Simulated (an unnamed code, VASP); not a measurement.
# MgTe in two plane-wave programs

One calculation is typed for both programs; each brings its own data sets. How far apart do they land? The cell is taken from a series of runs on this material, whose earlier steps may have relaxed, scaled, displaced or heated it; both programs get it as it stands.

Calculated with the unnamed code; plane waves, with VASP 6.6.1 beside it; LDA.

**1. The structure**

The structure is cubic, space group Fm-3m (No. 225). Conventional cell: a = 5.875 Å, b = 5.875 Å, c = 5.875 Å, α = 90.00°, β = 90.00°, γ = 90.00°. Mg has 6 Te at 2.94 Å nearest. Nearest to Te lie 6 Mg at 2.94 Å. Farther neighbours and most contacts between anions are not listed.

Coordinates:

```xyz
2
Lattice="0.0000 2.9375 2.9375 2.9375 0.0000 2.9375 2.9375 2.9375 0.0000" Properties=species:S:1:pos:R:3 pbc="T T T"
Mg    0.0000    0.0000    0.0000
Te    2.9375    2.9375    2.9375
```

**2. VASP: single point, LDA**

A single point takes one fixed geometry, so differences don't come from the geometry; what else differs is listed under the comparison.

Lines of VASP's logs that name or quote its potential files are left out.

The input, INCAR:

```
ALGO = Normal
EDIFF = 1E-6
ENCUT = 520
GGA = CA
ISIF = 2
ISMEAR = 0
LASPH = T
LCHARG = T
LELF = T
LREAL = F
LVHAR = T
LWAVE = F
NBANDS = 11
NELM = 80
PREC = Accurate
SIGMA = 0.01
```

The input, POSCAR:

```
MgTe
1.0
    0.0000000000      2.9375217644      2.9375217644
    2.9375217644      0.0000000000      2.9375217644
    2.9375217644      2.9375217644      0.0000000000
Mg Te
1 1
Direct
    0.0000000000      0.0000000000      0.0000000000
    0.5000000000      0.5000000000      0.5000000000
```

The input, KPOINTS:

```
k-points
0
Gamma
  8 8 8
```

PAW data sets: Mg and Te (LDA family, release 64).

The run is started by

```sh
$ mpirun -np 1 vasp_std > vasp.out
```

Numbers of over 12 decimals in the logs are rounded to 6 here.

The log of the run:

```text
[banner, memory and clock lines left out]
POSCAR found type information on POSCAR MgTe
 POSCAR found :  2 types and       2 ions
 LDA part: xc-table for (Slater(with rela. corr.)+CA(PZ))
 , standard interpolation
 POSCAR, INCAR and KPOINTS ok, starting setup
 FFT: planning ... GRIDC
 FFT: planning ... GRID_SOFT
 FFT: planning ... GRID
 WAVECAR not read
 entering main loop
N       E                     dE             d eps       ncg     rms          rms(c)
DAV:   1     0.202702645165E+02    0.20270E+02   -0.31530E+03   638   0.560E+02
DAV:   2    -0.609018328179E+01   -0.26360E+02   -0.24739E+02   821   0.870E+01
DAV:   3    -0.754307589353E+01   -0.14529E+01   -0.14482E+01   788   0.205E+01
DAV:   4    -0.755905491882E+01   -0.15979E-01   -0.15978E-01   785   0.259E+00
DAV:   5    -0.755931201853E+01   -0.25710E-03   -0.25710E-03   770   0.316E-01    0.342E+00
DAV:   6    -0.737507859312E+01    0.18423E+00   -0.26093E-01   689   0.179E+00    0.225E+00
DAV:   7    -0.733138873273E+01    0.43690E-01   -0.17234E-01   710   0.149E+00    0.817E-01
DAV:   8    -0.732930804323E+01    0.20807E-02   -0.77351E-03   698   0.445E-01    0.254E-01
DAV:   9    -0.732924825670E+01    0.59787E-04   -0.39398E-04   739   0.110E-01    0.743E-02
DAV:  10    -0.732924268972E+01    0.55670E-05   -0.24336E-05   710   0.247E-02    0.347E-02
DAV:  11    -0.732924171984E+01    0.96988E-06   -0.61544E-06   727   0.101E-02
   1 F= -.73292417E+01 E0= -.73292417E+01  d E =-.223253E-23
```

Parts of OUTCAR (step 2):

```text
 ion  position               nearest neighbor table
   1  0.000  0.000  0.000-   2 2.94   2 2.94   2 2.94   2 2.94   2 2.94   2 2.94
   2  0.500  0.500  0.500-   1 2.94   1 2.94   1 2.94   1 2.94   1 2.94   1 2.94

----------------------------------------------------------------------------------------

  volume of cell :      50.6960

  direct lattice vectors                    reciprocal lattice vectors
     0.000000000  2.937521764  2.937521764    -0.170211505  0.170211505  0.170211505
     2.937521764  0.000000000  2.937521764     0.170211505 -0.170211505  0.170211505
     2.937521764  2.937521764  0.000000000     0.170211505  0.170211505 -0.170211505

 Following reciprocal coordinates:
            Coordinates               Weight
  0.000000  0.000000  0.000000      1.000000
  0.125000  0.000000  0.000000      8.000000
  0.250000  0.000000  0.000000      8.000000
  0.375000  0.000000  0.000000      8.000000
  0.500000  0.000000  0.000000      4.000000
  0.125000  0.125000  0.000000      6.000000
  0.250000  0.125000  0.000000     24.000000
  0.375000  0.125000  0.000000     24.000000
  0.500000  0.125000  0.000000     24.000000
 -0.375000  0.125000  0.000000     24.000000
 -0.250000  0.125000  0.000000     24.000000
 -0.125000  0.125000  0.000000     12.000000
  0.250000  0.250000  0.000000      6.000000
  0.375000  0.250000  0.000000     24.000000
  0.500000  0.250000  0.000000     24.000000
 -0.375000  0.250000  0.000000     24.000000
 -0.250000  0.250000  0.000000     12.000000
  0.375000  0.375000  0.000000      6.000000
  0.500000  0.375000  0.000000     24.000000
 -0.375000  0.375000  0.000000     12.000000
  0.500000  0.500000  0.000000      3.000000
  0.375000  0.250000  0.125000     24.000000
  0.500000  0.250000  0.125000     48.000000
 -0.375000  0.250000  0.125000     24.000000
 [... further k-points ...]
   k-points           NKPTS =     29   k-points in BZ     NKDIM =     29   number of bands    NBANDS=     11
   number of dos      NEDOS =    301   number of ions     NIONS =      2
   total plane-waves  NPLWV =  32768
[...]
k-point     8 :       0.3750    0.1250    0.0000
  band No.  band energies     occupation
      1      -5.9667      2.00000
      2       0.7752      2.00000
      3       3.8162      2.00000
      4       3.8985      2.00000
      5       8.1011      0.00000
      6       9.3100      0.00000
      7      10.4365      0.00000
      8      11.2670      0.00000
      9      12.4793      0.00000
     10      14.5852      0.00000
     11      14.8080      0.00000

 k-point     9 :       0.5000    0.1250    0.0000
  band No.  band energies     occupation
      1      -5.6273      2.00000
      2      -0.0614      2.00000
      3       3.4658      2.00000
      4       3.9501      2.00000
      5       8.0219      0.00000
      6       9.1085      0.00000
      7       9.7874      0.00000
      8      12.2431      0.00000
      9      13.1707      0.00000
     10      15.5876      0.00000
     11      15.9889      0.00000

 k-point    10 :      -0.3750    0.1250    0.0000
  band No.  band energies     occupation
      1      -5.7074      2.00000
      2       0.1201      2.00000
      3       3.2972      2.00000
      4       4.1935      2.00000
      5       8.3590      0.00000
      6       9.0935      0.00000
      7       9.5343      0.00000
      8      12.3304      0.00000
      9      13.5671      0.00000
     10      13.8860      0.00000
     11      15.5827      0.00000

 [... further k-points ...]

------------------------ aborting loop because EDIFF is reached ----------------------------------------

  FORCE on cell =-STRESS in cart. coord.  units (eV):
  Direction    XX          YY          ZZ          XY          YZ          ZX
  --------------------------------------------------------------------------------------
  augment   -27.15986   -27.15986   -27.15986    -0.00001    -0.00001    -0.00001
  -------------------------------------------------------------------------------------
  Total       -0.2815814     -0.2815814     -0.2815814     -0.0000000     -0.0000000      0.0000000
  in kB       -8.8990023     -8.8990023     -8.8990023     -0.0000000     -0.0000000      0.0000000
  external PRESSURE =      -8.8990023 kB  Pullay stress =       0.0000000 kB

 VOLUME and BASIS-vectors are now :
 -----------------------------------------------------------------------------
  energy-cutoff  :      520.00
  volume of cell :       50.70
      direct lattice vectors                 reciprocal lattice vectors
     0.000000000  2.937521764  2.937521764    -0.170211505  0.170211505  0.170211505
     2.937521764  0.000000000  2.937521764     0.170211505 -0.170211505  0.170211505
     2.937521764  2.937521764  0.000000000     0.170211505  0.170211505 -0.170211505

 POSITION                                       TOTAL-FORCE (eV/Angst)
 -----------------------------------------------------------------------------------
      0.00000      0.00000      0.00000        -0.000000      0.000000     -0.000000
      2.93752      2.93752      2.93752         0.000000     -0.000000      0.000000
 -----------------------------------------------------------------------------------
    total drift:                               -0.000000     -0.000000      0.000000

  FREE ENERGIE OF THE ION-ELECTRON SYSTEM (eV)
  ---------------------------------------------------
  free  energy   TOTEN  =        -7.3292417198 eV

  energy  without entropy=       -7.3292417198  energy(sigma->0) =       -7.32924172

[... 14 further parts left out ...]
```

The run ends at a pressure of -0.89 GPa.

**3. The unnamed code: single point, LDA**

The unnamed code runs on its default PAW (the set named soft_2) files.

The same cell, functional (in two slightly different forms), mesh and smearing now go to the unnamed code, which takes its cutoff from its data sets.

The input, input.yaml:

```yaml
crystal:
  lattice:
    - [0.0, 2.9375217644, 2.9375217644]
    - [2.9375217644, 0.0, 2.9375217644]
    - [2.9375217644, 2.9375217644, 0.0]
  atoms:
    - { symbol: Mg, position: [0.0, 0.0, 0.0] }
    - { symbol: Te, position: [0.5, 0.5, 0.5] }
kpoints:
  mp_grid: { grid: [8, 8, 8] }
hamiltonian:
  xc: lda
scf:
  occupations: { method: gaussian, width: 0.01 }
  n_extra_bands: 6
output:
  forces: true
  stress: true
  eigenvalues: true
  eigenstates:
    kpoints:
      - [0.0, 0.5, 0.5]
      - [0.5, 0.0, 0.5]
      - [0.5, 0.5, 0.0]
      - [0.0, -0.064499168, 0.064499168]
      - [-0.064499168, 0.0, 0.064499168]
      - [-0.064499168, 0.064499168, 0.0]
      - [-0.064499168, -0.128998337, -0.064499168]
      - [-0.064499168, -0.064499168, -0.128998337]
      - [-0.128998337, -0.064499168, -0.064499168]
  write_potential: true
  volumetric_format: npy
```

The run is started by

```sh
$ dft run input.yaml --threads 2 --pin off --max-ram 5120MiB --backend cpu --events-out ev --progress --plain --runs-dir out
```

The log of the run:

```text
scf.n_extra_bands = 6 over 13 filled bands (N_el = 26.0): the run solves 19 bands
Engine: dft, x86_64-unknown-linux-gnu
Pseudopotentials: kind: paw
Pseudopotential: Mg, paw, valence charge 10, recommended cutoff 420 eV (normal), Mg.paw
Pseudopotential: Te, paw, valence charge 16, recommended cutoff 420 eV (normal), Te.paw
Functional definition: SPW92
  exchange = slater_x
  correlation = pw_c
Crystal: 2 atoms, lattice volume = 50.696 Å³
Basis set: ecut = 420 eV, 965 PW (Γ)
Bands: 19, of which v1, the nominal top of the filled ones, is band 13 counted from 1 (12 counted from 0)
Symmetry: 48 space group operations
Space group: Fm-3m (ITA 225), of the structure as read, at distance tolerance 3.7e-5 Å
k-points: 29 of 512
Non-local potential: Mg, projectors of the file, l = 0: 3, l = 1: 2, l = 2: 1
Non-local potential: Te, projectors of the file, l = 0: 2, l = 1: 2, l = 2: 2, l = 3: 2
PAW form: soft (Blöchl's): semilocal exchange-correlation on the pseudo side does not see the compensation charge
PAW frozen core: Mg, regenerated for the run's functional, and the local potential with it (the file was generated under x = pbe(κ = 0.804, μ = 0.219515), c = pbe(β = 0.066725))
PAW frozen core: Te, regenerated for the run's functional, and the local potential with it (the file was generated under x = pbe(κ = 0.804, μ = 0.219515), c = pbe(β = 0.066725))
PAW one-centre angular grid: Mg, 110 points (default); XC on 64 Gauss nodes
PAW one-centre angular grid: Te, 590 points (default); XC on 64 Gauss nodes
Initial density: superposition of atomic densities (neutral atoms: chi_scale 0, normalization atom), corrected by the library's trained network
Initial wavefunctions: pseudopotential atomic-orbital guess
Functional: x = slater, c = lda
SCF iter   1: F=—  HF=-8730.502022 eV  |F-HF|=—  |Δ(HF+E_count)|=         —  Δρ=5.40e-3  dr2=5.11e-3  ethr=1.77e-3  ⟨swp⟩=6.1  Hψ=2875  notcnv=0
preconditioner: auto → none  [insulator: Δε(μ)=0.374 eV  Ē_g=11.059 eV  σ=0.010 eV  W_gap=1.00  n_scr=14 (ndim 8)  ℏωp=14.8 eV  f_vac=0.000  D(μ)=0.00/eV (n_scr^D=0)  ε∞_Penn≈2.8]
SCF iter   2: F=—  HF=-8730.496662 eV  |F-HF|=—  |Δ(HF+E_count)|=   5.36e-3  Δρ=2.21e-3  dr2=1.03e-3  ethr=1.97e-5  ⟨swp⟩=2.0  Hψ=1289  notcnv=0  defer=45
SCF iter   3: F=—  HF=-8730.496369 eV  |F-HF|=—  |Δ(HF+E_count)|=   2.93e-4  Δρ=4.22e-4  dr2=1.18e-4  ethr=3.97e-6  ⟨swp⟩=2.0  Hψ=1012  notcnv=0  defer=45
SCF iter   4: F=—  HF=-8730.496315 eV  |F-HF|=—  |Δ(HF+E_count)|=   5.33e-5  Δρ=1.52e-4  dr2=6.39e-6  ethr=4.56e-7  ⟨swp⟩=2.0  Hψ=861  notcnv=0  defer=45
SCF iter   5: F=—  HF=-8730.496317 eV  |F-HF|=—  |Δ(HF+E_count)|=   1.84e-6  Δρ=3.64e-5  dr2=5.74e-7  ethr=2.46e-8  ⟨swp⟩=1.0  Hψ=506  notcnv=0  defer=45
SCF iter   6: F=-8730.496317 eV  HF=-8730.496317 eV  |F-HF|=2.12e-9  |Δ(HF+E_count)|=   1.69e-7  Δρ=2.98e-6  dr2=4.67e-9  ethr=3.85e-10  ⟨swp⟩=12.2  Hψ=3908  notcnv=0
SCF 1 converged in 6 iterations: F = -8730.496317 eV  dr2 = 4.67e-9
  greatest PAW one-centre occupation: 1.000 electrons in one spin orbital (limit 2), on the Mg atom at site 0 (counted from 0), in its partial waves of l = 0
NSCF: frozen V_eff on 9 k-points
SCF converged after 6 iterations
Free energy (F): -8730.496317 eV
Harris-Foulkes:  -8730.496317 eV  (|F-HF|=2.12e-9)
Internal energy: -8730.496317 eV  (E = F + TS)
E sigma→0 (E₀):  -8730.496317 eV
Fermi energy:    8.079001 eV
--- Per-component energies (eV) ---
  E_band       = -593.876874
  E_kinetic    = 259.487810
  E_local      = -2749.939234  (includes V_loc(G=0)·N_el)
  E_nonlocal   = -207.978189
  E_hartree    = 1330.763602
  E_xc         = -153.575307
  E_vxc        = -143.542235  (∫ρ·V_xc dr)
  E_paw        = -4782.474335  (= ΣΔE_a)
  E_vpaw       = -413.434559  (= ΣTr[D̂ρ^β])
  E_aug_tail   = -0.000235  (compensation charges beyond the density's cutoff)
  E_ewald      = -2427.609570
  E_core_change = 0.829141  (= ΣΔE_core)
  E_smearing   = -0.000000  (= −TS)
  E_closure    = -0.000000  (closes the sum)
  Σ components = -8730.496317   (vs F -8730.496317, Δ=0.00e0)
--- Forces (eV/Å), atoms counted from 1 ---
  atom   1  Mg    -0.00000000     0.00000000     0.00000000
  atom   2  Te     0.00000000    -0.00000000    -0.00000000
  max |Σ_I F_I| component: 3.34e-29 eV/Å
--- Stress (GPa, compression-positive) ---
       -0.765732      -0.000000       0.000000
       -0.000000      -0.765732       0.000000
       -0.000000      -0.000000      -0.765732
  P = ⅓ Tr σ = -0.7657 GPa (-7.657 kbar)
--- Band table (eV; the first three rows and the last of 29) ---
  k-point 0: bands = [... 9 lower, -3.8012, 7.8885, 7.8885, 7.8885, 10.1221, 13.9140, 13.9140, 13.9140, ... 2 higher]
  k-point 1: bands = [... 9 lower, -3.6654, 6.6259, 7.7918, 7.7918, 11.0198, 13.7420, 14.0863, 14.0863, ... 2 higher]
  k-point 2: bands = [... 9 lower, -3.2944, 4.8194, 7.5865, 7.5865, 11.3314, 13.2841, 13.2841, 14.4765, ... 2 higher]
  k-point 28: bands = [... 9 lower, -2.1954, 4.5097, 4.5097, 5.0220, 11.1887, 13.1959, 14.3290, 14.3290, ... 2 higher]
```

Wall time 1 s (2 threads of Intel Xeon Platinum 8375C at 2.90GHz (Ice Lake), shared host); peak memory 0.37 GiB.

The run ends at a pressure of -0.77 GPa.

**4. Differences**

Known differences besides the potentials themselves: the two LDA forms differ slightly; the data sets hold 26 valence electrons in the unnamed code (on its default PAW (the set named soft_2) files) and 8 in VASP; the cutoff is 420 eV in the unnamed code and 520 eV in VASP; VASP's log shows a relativistic correction to its local exchange, the unnamed code's none. Total energies have different zeros and are not compared.

Both answers:

```
              quantity  unnamed  VASP  difference
        pressure (GPa)   -0.77  -0.89       +0.12
gap on the k mesh (eV)   0.381  0.363      +0.018
```

A gap on the mesh is an upper bound, since the band edges may lie between its points.

**5. What came out**

```
difference in gap on the k mesh (single point, LDA) : 0.018 eV
```

In words: The difference in gap on the k mesh is 0.018 eV (single point, LDA), within the 0.08 eV picked in this series as the mark of a large difference. The data sets hold unlike numbers of valence electrons (26 in the unnamed code and 8 in VASP), so part of the differences may come from the potentials. How closely two codes agree says nothing of how well the functional describes the real material.

[Lines on the potential files, build, host, timing and source positions are cut from VASP's logs without a mark.]

[Logs are printed without paths, hosts, clocks, repeated set-up lines and the standing remarks that a program may print on its own settings, such as how far it seeks lower states.]

[Hosts, paths, dates, database ids (printed as entryN), source tags and the programs' standing remarks are cut or masked in the printed files.]

[VASP runs that did not converge can be left out without a line of their own.]
